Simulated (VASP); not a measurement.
# Si (P6_3/mmc) in VASP: further runs

Si is run at these levels: PBE; tasks: single point.

Everything below comes from runs of VASP 6.6.1. Logs are shortened: lines on timing, memory, paths and dates and some standing lists are left out, and cuts for length are marked.

## Step 1: The cell of the first run

The structure is hexagonal, space group P6_3/mmc (No. 194). Conventional cell: a = 3.778 Å, b = 3.778 Å, c = 6.236 Å, α = 90.00°, β = 90.00°, γ = 120.00°. Within 3.1 Å of Si (site symmetry 3m) lie 4 Si at 2.32 to 2.33 Å.

## Step 2: Single point, PBE

File INCAR:

```
SYSTEM = Si
PREC     = Accurate       ! precision mode
ENCUT    = 520            ! plane-wave cutoff, eV
EDIFF    = 1E-6           ! SCF threshold, eV
ISMEAR   = -1             ! smearing method
SIGMA    = 0.1            ! smearing width, eV
LREAL    = .FALSE.        ! projectors in reciprocal space
LASPH    = .TRUE.         ! aspherical terms in the spheres
NELM     = 80             ! most SCF steps
ALGO     = Normal         ! electronic algorithm
ISIF     = 2              ! what is computed and relaxed
LWAVE    = .FALSE.        ! write WAVECAR
LCHARG   = .TRUE.         ! write CHGCAR
GGA      = PE             ! functional
LELF     = .TRUE.         ! ELF
LVHAR    = .TRUE.       
NBANDS   = 16             ! bands
```

File KPOINTS:

```
Automatic mesh
0
G
  6 6 4
  0 0 0
```

File POSCAR:

```
Si
1.0
    3.7777633119      0.0000000000      0.0000000000
   -1.8888816559      3.2716389976      0.0000000000
    0.0000000000      0.0000000000      6.2362264098
Si
4
Direct
    0.3333333333      0.6666666667      0.0629679327
    0.6666666667      0.3333333333      0.5629679327
    0.3333333333      0.6666666667      0.4370320673
    0.6666666667      0.3333333333      0.9370320673
```

Potentials or basis: VASP PAW PBE potentials, release 64 (Si).

Launch:

```bash
$ cat potpaw_PBE.64/Si/POTCAR > POTCAR
$ mpirun -np 1 vasp_std > vasp.out
```

OUTCAR:

```text
SYSTEM = Si
   PREC = Accurate
   ENCUT = 520
   EDIFF = 1E-6
   ISMEAR = -1
   LREAL = .FALSE.
   LASPH = .TRUE.
   NELM = 80
   ISIF = 2
   GGA = PE

 ion  position               nearest neighbor table
   1  0.333  0.667  0.063-   4 2.32   4 2.32   4 2.32   3 2.33
   2  0.667  0.333  0.563-   3 2.32   3 2.32   3 2.32   4 2.33
   3  0.333  0.667  0.437-   2 2.32   2 2.32   2 2.32   1 2.33
   4  0.667  0.333  0.937-   1 2.32   1 2.32   1 2.32   2 2.33

  LATTYP: Found a hexagonal cell.
 ALAT       =     3.7777633119
 C/A-ratio  =     1.6507721355

  Lattice vectors:

 A1 = (   3.7777633119,   0.0000000000,   0.0000000000)
 A2 = (  -1.8888816559,   3.2716389976,   0.0000000000)
 A3 = (   0.0000000000,   0.0000000000,   6.2362264098)

Analysis of symmetry for initial positions (statically):
=====================================================================
 Subroutine PRICEL returns:
 Original cell was already a primitive cell.

 Routine SETGRP: Setting up the symmetry group for a
 hexagonal supercell.

 Subroutine GETGRP returns: Found 24 space group operations
 (whereof 12 operations were pure point group operations)
 out of a pool of 24 trial point group operations.

The static configuration has the point symmetry D_3d.
 The point group associated with its full space group is D_6h.

Analysis of symmetry for dynamics (positions and initial velocities):
=====================================================================
 Subroutine PRICEL returns:
 Original cell was already a primitive cell.

 Routine SETGRP: Setting up the symmetry group for a
 hexagonal supercell.

 Subroutine GETGRP returns: Found 24 space group operations
 (whereof 12 operations were pure point group operations)
 out of a pool of 24 trial point group operations.

The dynamic configuration has the point symmetry D_3d.
 The point group associated with its full space group is D_6h.

 Subroutine INISYM returns: Found 24 space group operations
 (whereof 12 operations are pure point group operations),
 and found     1 'primitive' translations

----------------------------------------------------------------------------------------

                                     Primitive cell

  volume of cell :      77.0765

  direct lattice vectors                    reciprocal lattice vectors
     3.777763312  0.000000000  0.000000000     0.264706896  0.152828598  0.000000000
    -1.888881656  3.271638998  0.000000000     0.000000000  0.305657195  0.000000000
     0.000000000  0.000000000  6.236226410     0.000000000  0.000000000  0.160353383

  length of vectors
     3.777763312  3.777763312  6.236226410     0.305657195  0.305657195  0.160353383

  position of ions in fractional coordinates (direct lattice)
     0.333333333  0.666666667  0.062967933
     0.666666667  0.333333333  0.562967933
     0.333333333  0.666666667  0.437032067
     0.666666667  0.333333333  0.937032067

  ion indices of the primitive-cell ions
   primitive index   ion index
                 1           1
                 2           2
                 3           3
                 4           4

----------------------------------------------------------------------------------------

 KPOINTS: Automatic mesh

Automatic generation of k-mesh.
 Grid dimensions read from file:
 generate k-points for:    6    6    4

 Generating k-lattice:

  Cartesian coordinates                     Fractional coordinates (reciprocal lattice)
     0.044117816  0.025471433  0.000000000     0.166666667 -0.000000000  0.000000000
     0.000000000  0.050942866  0.000000000     0.000000000  0.166666667  0.000000000
     0.000000000  0.000000000  0.040088346     0.000000000  0.000000000  0.250000000

  Length of vectors
     0.050942866  0.050942866  0.040088346

  Shift w.r.t. Gamma in fractional coordinates (k-lattice)
     0.000000000  0.000000000  0.000000000

 Subroutine IBZKPT returns following result:
 ===========================================

 Found     21 irreducible k-points:

 Following reciprocal coordinates:
            Coordinates               Weight
  0.000000  0.000000  0.000000      1.000000
  0.166667  0.000000  0.000000      6.000000
  0.333333  0.000000  0.000000      6.000000
  0.500000  0.000000  0.000000      3.000000
  0.166667  0.166667  0.000000      6.000000
  0.333333  0.166667  0.000000     12.000000
[... 13 lines left out ...]
  0.333333  0.166667  0.500000     12.000000
  0.333333  0.333333  0.500000      2.000000
   k-points           NKPTS =     21   k-points in BZ     NKDIM =     21   number of bands    NBANDS=     16
   number of dos      NEDOS =    301   number of ions     NIONS =      4
   total plane-waves  NPLWV =  37632
   dimension x,y,z NGX =    28 NGY =   28 NGZ =   48
   dimension x,y,z NGXF=    56 NGYF=   56 NGZF=   96
   ions per type =               4
   NGX,Y,Z   is equivalent  to a cutoff of  12.32, 12.32, 12.80 a.u.
   NGXF,Y,Z  is equivalent  to a cutoff of  24.64, 24.64, 25.59 a.u.
 SYSTEM =  Si
   PREC   = accura    normal or accurate (medium, high low for compatibility)
   ISTART =      0    job   : 0-new  1-cont  2-samecut
   ICHARG =      2    charge: 1-file 2-atom 10-const
   ISPIN  =      1    spin polarized calculation?
   LNONCOLLINEAR =      F non collinear calculations
   LSORBIT =      F    spin-orbit coupling
   LASPH  =      T    aspherical Exc in radial PAW
   ENCUT  =  520.0 eV  38.22 Ry    6.18 a.u.   7.02  7.02 11.60*2*pi/ulx,y,z
   NELM   =     80;   NELMIN=  2; NELMDL= -5     # of ELM steps
   EDIFF  = 0.1E-05   stopping-criterion for ELM
   LREAL  =      F    real-space projection
   EDIFFG = 0.1E-04   stopping-criterion for IOM
   NSW    =      0    number of steps for IOM
   IBRION =     -1    ionic relax: 0-MD 1-quasi-New 2-CG
   NFREE  =      0    steps in history (QN), initial steepest desc. (CG)
   ISIF   =      2    stress and relaxation
   ISYM   =      2    0-nonsym 1-usesym 2-fastsym
   POTIM  = 0.5000    time-step for ionic-motion
   TEBEG  =    0.0;   TEEND  =   0.0 temperature during run
   PSTRESS=    0.0 pullay stress
   NELECT =      16.0000    total number of electrons
   NUPDOWN=      -1.0000    fix difference up-down
   EMIN   =  10.00;   EMAX   =-10.00  energy-range for DOS
   EFERMI =   0.00;   METHOD = LEGACY
   ISMEAR =    -1;   SIGMA  =   0.10  broadening in eV -4-tet -1-fermi 0-gaus
   EFERMI_NEDOS =   21; number of points for ismear=-14 and -15
   IALGO  =     38    algorithm
   IMIX   =      4    mixing-type and parameters
     AMIX     =   0.40;   BMIX     =  1.00
     AMIX_MAG =   1.60;   BMIX_MAG =  1.00
  volume/ion in A,a.u.               =      19.27       130.03
  Fermi-wavevector in a.u.,A,eV,Ry     =   0.969336  1.831779 12.784190  0.939611
  Thomas-Fermi vector in A             =   2.099380
   LORBIT       =      0    0 simple, 1 ext, 2 COOP (PROOUT), +10 PAW based schemes
   GGA     = PE    functional components
[... 5 lines left out ...]
 non-spin polarized calculation
  energy-cutoff  :      520.00
  volume of cell :       77.08
 maximum number of plane-waves:      2094
   NGX = 15   NGY = 15   NGZ = 23

 number of electron      15.9999998 magnetization

 Free energy of the ion-electron system (eV)
  ---------------------------------------------------
  ext. energy  EPLUGINS =         0.00000000
  ---------------------------------------------------
  free energy    TOTEN  =       -21.54914179 eV

  energy without entropy =      -21.54407751  energy(sigma->0) =      -21.54660965

 E-fermi :   6.6102     XC(G=0):  -9.5542

 val. band max:        6.4976884579   @ k =   0.0000   0.0000   0.0000
 cond. band min:       6.8110356553   @ k =   0.5000   0.0000   0.0000
 fundamental gap:      0.3133471974
 Fermi energy:         6.6102460360

 k-point     1 :       0.0000    0.0000    0.0000
  band No.  band energies     occupation
      1      -6.0191      2.00000
      2      -3.6169      2.00000
      3      -0.9489      2.00000
      4       4.9057      2.00000
      5       4.9057      2.00000
      6       6.1254      1.98445
[... 8 lines left out ...]
     15      10.7034      0.00000
     16      12.3702      0.00000

 k-point     2 :       0.1667    0.0000    0.0000
  band No.  band energies     occupation
      1      -5.6858      2.00000
      2      -3.2771      2.00000
      3      -0.7787      2.00000
      4       2.9724      2.00000
      5       4.3328      2.00000
      6       4.6533      2.00000
[... 8 lines left out ...]
     15      11.8792      0.00000
     16      12.0893      0.00000

 k-point     3 :       0.3333    0.0000    0.0000
  band No.  band energies     occupation
      1      -4.7328      2.00000
      2      -2.2971      2.00000
      3      -1.0075      2.00000
      4       1.3575      2.00000
      5       2.0458      2.00000
      6       3.5877      2.00000
[... 8 lines left out ...]
     15      13.5969      0.00000
     16      13.6137      0.00000

 k-point     4 :       0.5000    0.0000    0.0000
  band No.  band energies     occupation
      1      -3.7399      2.00000
      2      -2.1460      2.00000
      3      -1.2418      2.00000
      4       0.4050      2.00000
      5       1.6279      2.00000
      6       3.3061      2.00000
[... 8 lines left out ...]
     15      13.0037      0.00000
     16      14.6954      0.00000
[... 267 lines left out ...]
 k-point    19 :       0.1667    0.1667    0.5000
  band No.  band energies     occupation
      1      -4.2286      2.00000
      2      -4.2286      2.00000
      3       1.1928      2.00000
      4       1.1928      2.00000
      5       3.5750      2.00000
      6       3.5750      2.00000
[... 8 lines left out ...]
     15      12.1457      0.00000
     16      12.1457      0.00000

 k-point    20 :       0.3333    0.1667    0.5000
  band No.  band energies     occupation
      1      -3.1261      2.00000
      2      -3.1261      2.00000
      3      -0.5076      2.00000
      4      -0.5076      2.00000
      5       2.7318      2.00000
      6       2.7318      2.00000
[... 8 lines left out ...]
     15      13.3747      0.00000
     16      13.3747      0.00000

 k-point    21 :       0.3333    0.3333    0.5000
  band No.  band energies     occupation
      1      -2.4230      2.00000
      2      -2.4230      2.00000
      3      -1.0874      2.00000
      4      -1.0874      2.00000
      5       1.7950      2.00000
      6       1.7950      2.00000
[... 8 lines left out ...]
     15      12.7821      0.00000
     16      12.7821      0.00000

------------------------ aborting loop because EDIFF is reached ----------------------------------------

  FORCE on cell =-STRESS in cart. coord.  units (eV):
  Direction    XX          YY          ZZ          XY          YZ          ZX
  --------------------------------------------------------------------------------------
  -------------------------------------------------------------------------------------
  Total        2.8420377      2.8420377      2.8515423      0.0000000      0.0000000      0.0000000
  in kB       59.0769977     59.0769977     59.2745700      0.0000000      0.0000000      0.0000000
  external PRESSURE =      59.1428551 kB  Pullay stress =       0.0000000 kB

 VOLUME and BASIS-vectors are now :
 -----------------------------------------------------------------------------
  energy-cutoff  :      520.00
  volume of cell :       77.08
      direct lattice vectors                 reciprocal lattice vectors
     3.777763312  0.000000000  0.000000000     0.264706896  0.152828598  0.000000000
    -1.888881656  3.271638998  0.000000000     0.000000000  0.305657195  0.000000000
     0.000000000  0.000000000  6.236226410     0.000000000  0.000000000  0.160353383

 POSITION                                       TOTAL-FORCE (eV/Angst)
 -----------------------------------------------------------------------------------
     -0.00000      2.18109      0.39268         0.000000     -0.000000     -0.000528
      1.88888      1.09055      3.51080        -0.000000     -0.000000     -0.000528
     -0.00000      2.18109      2.72543         0.000000      0.000000      0.000528
      1.88888      1.09055      5.84354        -0.000000     -0.000000      0.000528
 -----------------------------------------------------------------------------------
    total drift:                               -0.000000      0.000000     -0.000000

  FREE ENERGIE OF THE ION-ELECTRON SYSTEM (eV)
  ---------------------------------------------------
  free  energy   TOTEN  =       -21.5491417897 eV

  energy  without entropy=      -21.5440775119  energy(sigma->0) =      -21.54660965
```

It took 20 s on 1 thread of Intel Xeon 6975P-C, shared host; peak memory 0.18 GiB.

What came out:

```yaml
Free_energy: -21.5491 eV
Pressure: 5.9 GPa
Band_gap_on_the_k_mesh: 0.31 eV, indirect (least direct gap 1.13 eV)
```

(Continued in part 2 of 2.)
